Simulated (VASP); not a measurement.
# BaTiO3 (Amm2) in VASP: settings compared

BaTiO3 is run at these levels: LDA, HSE06; tasks: single point.

All numbers are computed with VASP 6.6.1; they aren't measurements. Logs are shortened: lines on timing, memory, paths and dates and some standing lists are left out, and cuts for length are marked.

### 1 The cell of the first run

Symmetry: Amm2, No. 38, orthorhombic system. Conventional cell: a = 3.986 Å, b = 5.674 Å, c = 5.662 Å, α = 90.00°, β = 90.00°, γ = 90.00°. Ba (site symmetry mm2) has 12 O at 2.74 to 2.92 Å and 8 Ti at 3.40 to 3.52 Å within 3.6 Å. Within 2.5 Å of Ti (site symmetry mm2) lie 6 O at 1.85 to 2.16 Å. O (site symmetry mm2) has 2 Ti at 2.00 Å within 2.6 Å. O (site symmetry m) has 2 Ti at 1.85 to 2.16 Å within 2.5 Å.

### 2 Single point, LDA (uniaxial z strain -0.5%)

Contents of INCAR:

```
SYSTEM = BaTiO3
ALGO     = Normal         ! electronic algorithm
EDIFF    = 1E-6           ! SCF threshold, eV
ENCUT    = 520            ! plane-wave cutoff, eV
ISIF     = 2              ! what is computed and relaxed
ISMEAR   = 0              ! smearing method
LASPH    = .TRUE.         ! aspherical terms in the spheres
LCHARG   = .TRUE.         ! write CHGCAR
LELF     = .TRUE.         ! ELF
LREAL    = .FALSE.        ! projectors in reciprocal space
LUSENCCL = .FALSE.      
LVHAR    = .TRUE.       
LWAVE    = .FALSE.        ! write WAVECAR
NBANDS   = 28             ! bands
NELM     = 60             ! most SCF steps
PREC     = Accurate       ! precision mode
SIGMA    = 0.01           ! smearing width, eV
```

Contents of KPOINTS:

```
k-points
0
G
  4 4 4
  0 0 0
```

Contents of POSCAR:

```
BaTiO3
1.0
    3.9855000000      0.0000000000      0.0000000000
    0.0000000000      2.8369000000      2.8309242500
    0.0000000000     -2.8369000000      2.8309242500
Ba Ti O
1 1 3
Direct
    0.0000000000      0.0082563473      0.0082563473
    0.5000000000      0.5211629014      0.5211629014
    0.0000000000      0.4918949905      0.4918949905
    0.5000000000      0.4929117493      0.9826540116
    0.5000000000      0.9826540116      0.4929117493
```

Potentials or basis: VASP PAW LDA potentials, release 64 (Ba_sv, Ti_sv, O).

On the command line:

```sh
> cat potpaw_LDA.64/Ba_sv/POTCAR potpaw_LDA.64/Ti_sv/POTCAR potpaw_LDA.64/O/POTCAR > POTCAR
> mpirun -np 1 vasp_std > vasp.out
```

OUTCAR:

```text
SYSTEM = BaTiO3
   EDIFF = 1E-6
   ENCUT = 520
   ISIF = 2
   ISMEAR = 0
   LASPH = .TRUE.
   LREAL = .FALSE.
   NELM = 60
   PREC = Accurate

 ion  position               nearest neighbor table
   1  0.000  0.008  0.008-   3 2.74   4 2.78   5 2.78   4 2.78   5 2.78   3 2.84   3 2.84   5 2.87
                             4 2.87   5 2.87   4 2.87   3 2.92   2 3.40   2 3.40   2 3.47   2 3.47
   2  0.500  0.521  0.521-   4 1.85   5 1.85   3 2.00   3 2.00   5 2.16   4 2.16   1 3.40   1 3.40
                             1 3.47   1 3.47   1 3.47   1 3.47   1 3.52   1 3.52
   3  0.000  0.492  0.492-   2 2.00   2 2.00   1 2.74   1 2.84   1 2.84   1 2.92
   4  0.500  0.493  0.983-   2 1.85   2 2.16   1 2.78   1 2.78   1 2.87   1 2.87
   5  0.500  0.983  0.493-   2 1.85   2 2.16   1 2.78   1 2.78   1 2.87   1 2.87

  LATTYP: Found a base centered orthorhombic cell.
 ALAT       =     5.6618485000
 B/A-ratio  =     1.0021108830
 C/A-ratio  =     0.7039220495

  Lattice vectors:

 A1 = (   0.0000000000,   2.8369000000,   2.8309242500)
 A2 = (   0.0000000000,  -2.8369000000,   2.8309242500)
 A3 = (   3.9855000000,   0.0000000000,   0.0000000000)

Analysis of symmetry for initial positions (statically):
=====================================================================
 Subroutine PRICEL returns:
 Original cell was already a primitive cell.

 Routine SETGRP: Setting up the symmetry group for a
 base centered orthorhombic supercell.

 Subroutine GETGRP returns: Found  4 space group operations
 (whereof  4 operations were pure point group operations)
 out of a pool of  8 trial point group operations.

The static configuration has the point symmetry C_2v.

Analysis of symmetry for dynamics (positions and initial velocities):
=====================================================================
 Subroutine PRICEL returns:
 Original cell was already a primitive cell.

 Routine SETGRP: Setting up the symmetry group for a
 base centered orthorhombic supercell.

 Subroutine GETGRP returns: Found  4 space group operations
 (whereof  4 operations were pure point group operations)
 out of a pool of  8 trial point group operations.

The dynamic configuration has the point symmetry C_2v.

 Subroutine INISYM returns: Found  4 space group operations
 (whereof  4 operations are pure point group operations),
 and found     1 'primitive' translations

----------------------------------------------------------------------------------------

                                     Primitive cell

  volume of cell :      64.0155

  direct lattice vectors                    reciprocal lattice vectors
     3.985500000  0.000000000  0.000000000     0.250909547  0.000000000 -0.000000000
     0.000000000  2.836900000  2.830924250    -0.000000000  0.176248722  0.176620763
     0.000000000 -2.836900000  2.830924250     0.000000000 -0.176248722  0.176620763

  length of vectors
     3.985500000  4.007759189  4.007759189     0.250909547  0.249516544  0.249516544

  position of ions in fractional coordinates (direct lattice)
     0.000000000  0.008256347  0.008256347
     0.500000000  0.521162901  0.521162901
     0.000000000  0.491894991  0.491894991
     0.500000000  0.492911749  0.982654012
     0.500000000  0.982654012  0.492911749

  ion indices of the primitive-cell ions
   primitive index   ion index
                 1           1
                 2           2
                 3           3
                 4           4
                 5           5

----------------------------------------------------------------------------------------

 KPOINTS: k-points

Automatic generation of k-mesh.
 Grid dimensions read from file:
 generate k-points for:    4    4    4

 Generating k-lattice:

  Cartesian coordinates                     Fractional coordinates (reciprocal lattice)
     0.062727387  0.000000000 -0.000000000     0.250000000  0.000000000  0.000000000
    -0.000000000  0.044062181  0.044155191     0.000000000  0.250000000  0.000000000
     0.000000000 -0.044062181  0.044155191     0.000000000  0.000000000  0.250000000

  Length of vectors
     0.062727387  0.062379136  0.062379136

  Shift w.r.t. Gamma in fractional coordinates (k-lattice)
     0.000000000  0.000000000  0.000000000

 Subroutine IBZKPT returns following result:
 ===========================================

 Found     21 irreducible k-points:

 Following reciprocal coordinates:
            Coordinates               Weight
  0.000000  0.000000  0.000000      1.000000
  0.250000  0.000000  0.000000      2.000000
  0.500000  0.000000  0.000000      1.000000
  0.000000  0.250000  0.000000      4.000000
  0.250000  0.250000  0.000000      8.000000
  0.500000  0.250000  0.000000      4.000000
[... 13 lines left out ...]
  0.250000  0.500000  0.500000      2.000000
  0.500000  0.500000  0.500000      1.000000
   k-points           NKPTS =     21   k-points in BZ     NKDIM =     21   number of bands    NBANDS=     28
[... 38 lines left out ...]
  volume/ion in A,a.u.               =      12.80        86.40
  Fermi-wavevector in a.u.,A,eV,Ry     =   1.399587  2.644835 26.651675  1.958843
  Thomas-Fermi vector in A             =   2.522631
   LORBIT       =      0    0 simple, 1 ext, 2 COOP (PROOUT), +10 PAW based schemes
   GGA     = CA    functional components
   LHFCALC =     F    Hartree Fock is set to
   AEXX    =    0.0000 exact exchange contribution
   IVDW    =     0    specifies the selected vdW correction
   LEPSILON=     F    determine dielectric tensor
   LRPA    =     F    only Hartree local field effects (RPA)
 non-spin polarized calculation
 Gauss-broadening in eV      SIGMA  =   0.01
  energy-cutoff  :      520.00
  volume of cell :       64.02
 maximum number of plane-waves:      1747
 NGX is ok and might be reduce to    30
   NGX = 15   NGY = 15   NGZ = 15

 number of electron      39.9999995 magnetization

 Free energy of the ion-electron system (eV)
  ---------------------------------------------------
  ext. energy  EPLUGINS =         0.00000000
  ---------------------------------------------------
  free energy    TOTEN  =       -44.13582294 eV

  energy without entropy =      -44.13582294  energy(sigma->0) =      -44.13582294

 E-fermi :   3.6859     XC(G=0): -11.7316

 val. band max:        3.5308721878   @ k =   0.5000   0.5000   0.5000
 cond. band min:       5.6258650375   @ k =   0.0000   0.0000   0.0000
 fundamental gap:      2.0949928497
 Fermi energy:         3.6859484407

 k-point     1 :       0.0000    0.0000    0.0000
  band No.  band energies     occupation
      1     -52.0917      2.00000
      2     -28.7704      2.00000
      3     -28.7643      2.00000
      4     -28.7065      2.00000
      5     -21.1543      2.00000
      6     -13.0472      2.00000
[... 20 lines left out ...]
     27       8.4575      0.00000
     28      10.6884      0.00000

 k-point     2 :       0.2500    0.0000    0.0000
  band No.  band energies     occupation
      1     -52.0911      2.00000
      2     -28.7692      2.00000
      3     -28.7631      2.00000
      4     -28.7354      2.00000
      5     -21.0911      2.00000
      6     -13.1582      2.00000
[... 20 lines left out ...]
     27       9.5225      0.00000
     28      11.8809      0.00000

 k-point     3 :       0.5000    0.0000    0.0000
  band No.  band energies     occupation
      1     -52.0905      2.00000
      2     -28.7681      2.00000
      3     -28.7640      2.00000
      4     -28.7619      2.00000
      5     -21.0259      2.00000
      6     -13.3390      2.00000
[... 20 lines left out ...]
     27      11.0174      0.00000
     28      11.7134      0.00000

 k-point     4 :       0.0000    0.2500    0.0000
  band No.  band energies     occupation
      1     -52.0912      2.00000
      2     -28.7952      2.00000
      3     -28.7659      2.00000
      4     -28.7055      2.00000
      5     -21.0937      2.00000
      6     -13.1219      2.00000
[... 485 lines left out ...]
     27      11.5875      0.00000
     28      13.3047      0.00000

 k-point    20 :       0.2500    0.5000    0.5000
  band No.  band energies     occupation
      1     -52.0889      2.00000
      2     -28.8201      2.00000
      3     -28.8130      2.00000
      4     -28.7299      2.00000
      5     -20.9171      2.00000
      6     -12.3328      2.00000
[... 20 lines left out ...]
     27      11.5892      0.00000
     28      11.9968      0.00000

 k-point    21 :       0.5000    0.5000    0.5000
  band No.  band energies     occupation
      1     -52.0884      2.00000
      2     -28.8186      2.00000
      3     -28.8115      2.00000
      4     -28.7573      2.00000
      5     -20.8800      2.00000
      6     -12.1609      2.00000
[... 20 lines left out ...]
     27      11.4739      0.00000
     28      11.6737      0.00000

------------------------ aborting loop because EDIFF is reached ----------------------------------------

  FORCE on cell =-STRESS in cart. coord.  units (eV):
  Direction    XX          YY          ZZ          XY          YZ          ZX
  --------------------------------------------------------------------------------------
  -------------------------------------------------------------------------------------
  Total       -2.1121409     -1.4146758     -0.8689613      0.0000000      0.0000000      0.0000000
  in kB      -52.8625827    -35.4064526    -21.7483309      0.0000000      0.0000000      0.0000000
  external PRESSURE =     -36.6724554 kB  Pullay stress =       0.0000000 kB

 VOLUME and BASIS-vectors are now :
 -----------------------------------------------------------------------------
  energy-cutoff  :      520.00
  volume of cell :       64.02
      direct lattice vectors                 reciprocal lattice vectors
     3.985500000  0.000000000  0.000000000     0.250909547  0.000000000 -0.000000000
     0.000000000  2.836900000  2.830924250    -0.000000000  0.176248722  0.176620763
     0.000000000 -2.836900000  2.830924250     0.000000000 -0.176248722  0.176620763

 POSITION                                       TOTAL-FORCE (eV/Angst)
 -----------------------------------------------------------------------------------
      0.00000      0.00000      0.04675         0.000000      0.000000     -0.041350
      1.99275      0.00000      2.95075         0.000000      0.000000     -0.049420
      0.00000      0.00000      2.78503         0.000000      0.000000      0.001456
      1.99275     -1.38935      4.17721         0.000000     -0.049339      0.044657
      1.99275      1.38935      4.17721         0.000000      0.049339      0.044657
 -----------------------------------------------------------------------------------
    total drift:                                0.000000      0.000001     -0.000070

  FREE ENERGIE OF THE ION-ELECTRON SYSTEM (eV)
  ---------------------------------------------------
  free  energy   TOTEN  =       -44.1358229361 eV

  energy  without entropy=      -44.1358229361  energy(sigma->0) =      -44.13582294
```

Wall time 22 s (1 × NVIDIA H100 80GB with 1 thread of AMD EPYC 7R13 (Zen 3), shared host); peak memory 1.2 GiB.

What came out:

| Property | Result |
| --- | --- |
| Free energy | -44.1358 eV |
| Pressure | -3.7 GPa |
| Largest force | 0.067 eV/Å |
| Band gap on the k mesh | 2.10 eV (least direct gap 2.48 eV) |

Forces in eV/Å, atoms in the order of the input:
```
Ba   0.000  0.000 -0.041
Ti   0.000  0.000 -0.049
O    0.000  0.000  0.001
O    0.000 -0.049  0.045
O    0.000  0.049  0.045
```

Caveat: the cell differs from its parent crystal (uniaxial z strain -0.5%); the cell stands under tension; spin-orbit coupling is left out, which moves the levels of the heavy elements.

### 3 Single point, LDA (uniaxial x strain -1.5%)

Contents of INCAR:

```
PREC = Accurate
ENCUT = 520
EDIFF = 1E-6
ISMEAR = 0
SIGMA = 0.01
LREAL = F
LASPH = T
NELM = 60
ALGO = Normal
ISIF = 2
LWAVE = F
LCHARG = F
GGA = CA
NBANDS = 28
LUSENCCL = F
```

Contents of KPOINTS:

```
regular mesh
0
Gamma
  4 4 4
```

Contents of POSCAR:

```
BaTiO3
1.0
    3.9257175000      0.0000000000      0.0000000000
    0.0000000000      2.8369000000      2.8451500000
    0.0000000000     -2.8369000000      2.8451500000
Ba Ti O
1 1 3
Direct
    0.0000000000      0.0086856573      0.0086856573
    0.5000000000      0.5219983006      0.5219983006
    0.0000000000      0.4899427616      0.4899427616
    0.5000000000      0.4938724936      0.9823807870
    0.5000000000      0.9823807870      0.4938724936
```

Potentials or basis: VASP PAW LDA potentials, release 64 (Ba_sv, Ti_sv, O).

On the command line:

```sh
> cat potpaw_LDA.64/Ba_sv/POTCAR potpaw_LDA.64/Ti_sv/POTCAR potpaw_LDA.64/O/POTCAR > POTCAR
> mpirun -np 1 vasp_std > vasp.out
```

Wall time 18 s (1 × NVIDIA H100 80GB with 1 thread of AMD EPYC 7R13 (Zen 3), shared host); peak memory 1.2 GiB.

Results (log left out):

| Property | Result |
| --- | --- |
| Free energy | -44.1506 eV |
| Pressure | -1.7 GPa |
| Largest force | 0.069 eV/Å |
| Band gap on the k mesh | 2.13 eV (least direct gap 2.53 eV) |

Forces on the atoms (eV/Å):
```
Ba   0.000  0.000 -0.044
Ti   0.000  0.000 -0.048
O    0.000  0.000  0.000
O    0.000 -0.051  0.046
O    0.000  0.051  0.046
```

Stress tensor (GPa, compression positive):
```
-1.30  0.00  0.00
 0.00 -2.10  0.00
 0.00  0.00 -1.80
```

Levels at points of the mesh, in eV from the valence-band top:
```
           k point  band 16  band 17  band 18  band 19  band 20  band 21  band 22  band 23  band 24  band 25
(0.00, 0.00, 0.00)    -1.38    -1.18    -0.53    -0.49    -0.40     2.13     2.38     2.42     4.52     4.53
(0.50, 0.00, 0.00)    -2.26    -1.83    -1.64    -1.18    -1.04     2.54     3.74     3.93     4.46     6.09
(0.00, 0.50, 0.00)    -1.98    -1.93    -1.75    -0.97    -0.79     2.39     3.77     3.78     4.50     6.29
(0.50, 0.50, 0.00)    -2.83    -1.70    -0.92    -0.89    -0.09     3.81     3.86     4.19     4.98     7.82
(0.00, 0.50, 0.50)    -2.82    -1.64    -0.95    -0.88    -0.27     3.76     3.82     4.09     5.35     7.75
(0.50, 0.50, 0.50)    -2.43    -2.36    -0.19    -0.03     0.00     4.35     4.38     4.51     6.50     6.65
```

Caveat: the cell differs from its parent crystal (uniaxial x strain -1.5%); spin-orbit coupling is left out, which moves the levels of the heavy elements. A k mesh can miss the band edges.

### 4 Single point, HSE06 (uniaxial x strain -1.5%)

POSCAR is that of step 3.

Contents of INCAR.step1:

```
SYSTEM = BaTiO3
  PREC = Accurate
  ENCUT = 520
  EDIFF = 1E-5
  ISMEAR = 0
  SIGMA = 0.01
  LREAL = .False.
  LASPH = .True.
  NELM = 80
  ALGO = Normal
  ISIF = 2
  LWAVE = .True.
  LCHARG = .False.
  GGA = PE
  NBANDS = 28
  LUSENCCL = .False.
```

Contents of INCAR.step2:

```
SYSTEM = BaTiO3
  PREC = Accurate
  ENCUT = 520
  EDIFF = 1E-7
  ISMEAR = 0
  SIGMA = 0.01
  LREAL = .False.
  LASPH = .True.
  NELM = 80
  ALGO = Normal
  ISIF = 2
  LWAVE = .False.
  LCHARG = .False.
  GGA = PE
  LHFCALC = .True.
  HFSCREEN = 0.2079
  PRECFOCK = Fast
  ISTART = 1
  NBANDS = 28
  LUSENCCL = .False.
```

Contents of KPOINTS:

```
regular mesh
0
Gamma
  4 4 4
  0 0 0
```

Potentials or basis: VASP PAW PBE potentials, release 64 (Ba_sv, Ti_sv, O).

On the command line:

```sh
> cat potpaw_PBE.64/Ba_sv/POTCAR potpaw_PBE.64/Ti_sv/POTCAR potpaw_PBE.64/O/POTCAR > POTCAR
> cp INCAR.step1 INCAR
> mpirun -np 1 vasp_std > vasp.out
> cp INCAR.step2 INCAR
> mpirun -np 1 vasp_std > vasp.out
```

Run time: 6.7 min. Hardware: 1 × NVIDIA H100 80GB with 1 thread of AMD EPYC 7R13 (Zen 3), shared host; peak memory 1.2 GiB.

It converged, with:

| Property | Result |
| --- | --- |
| Free energy | -48.4297 eV |
| Pressure | 3.8 GPa |
| Largest force | 0.097 eV/Å |
| Band gap on the k mesh | 3.68 eV (least direct gap 4.10 eV) |

Forces on the atoms (eV/Å):
```
Ba   0.000  0.000 -0.087
Ti   0.000  0.000  0.097
O    0.000  0.000  0.057
O    0.000  0.087 -0.033
O    0.000 -0.087 -0.033
```

Stress tensor (GPa, compression positive):
```
4.49 0.00 0.00
0.00 3.12 0.00
0.00 0.00 3.76
```

Levels at points of the mesh, in eV from the valence-band top:
```csv
k point,band 18,band 19,band 20,band 21,band 22,band 23
"(0.00, 0.00, 0.00)",-0.50,-0.49,-0.42,3.68,3.91,3.96
"(0.50, 0.00, 0.00)",-1.70,-1.24,-1.14,4.10,5.40,5.61
"(0.00, 0.50, 0.00)",-1.81,-1.01,-0.85,3.94,5.44,5.45
"(0.50, 0.50, 0.00)",-0.97,-0.95,-0.09,5.48,5.54,5.96
"(0.00, 0.50, 0.50)",-1.01,-0.94,-0.28,5.44,5.50,5.83
"(0.50, 0.50, 0.50)",-0.19,-0.03,0.00,6.11,6.12,6.29
```

Caveat: the cell differs from its parent crystal (uniaxial x strain -1.5%); the cell stands under pressure; the PAW data sets were made with another functional, which shifts forces and pressure a little; spin-orbit coupling is left out, which moves the levels of the heavy elements. A k mesh can miss the band edges.

### 5 Summary

```csv
level,potentials or basis,cell,grid for exact exchange (PRECFOCK),share of exact exchange,screening parameter,gap on the mesh (eV),pressure (GPa),largest force (eV/Å)
LDA,"VASP PAW LDA potentials, release 64 (Ba_sv, Ti_sv, O)","a = 3.986, b = 4.008, c = 4.008 Å, angles 90.1, 90.0, 90.0°, 5 atoms, uniaxial z strain -0.5%",-,-,-,2.10,-3.7,0.07
LDA,"VASP PAW LDA potentials, release 64 (Ba_sv, Ti_sv, O)","a = 3.926, b = 4.018, c = 4.018 Å, angles 89.8, 90.0, 90.0°, 5 atoms, uniaxial x strain -1.5%",-,-,-,2.13,-1.7,0.07
HSE06,"VASP PAW PBE potentials, release 64 (Ba_sv, Ti_sv, O)","a = 3.926, b = 4.018, c = 4.018 Å, angles 89.8, 90.0, 90.0°, 5 atoms, uniaxial x strain -1.5%",Fast,0.25,0.2079 1/Å,3.68,3.8,0.10
```

Alike in all rows: task single point; no spin polarisation; k mesh 4 × 4 × 4; cutoff (eV) 520; smearing gaussian 0.01 eV.

Caveats: spin-orbit coupling is left out, which moves the levels of the heavy elements; the cell stands under tension (at least some runs); the cell stands under pressure (at least some runs); the PAW data sets were made with another functional, which shifts forces and pressure a little (at least some runs).

Total energies depend on the potentials used, so only differences within one code and one set of settings carry meaning.
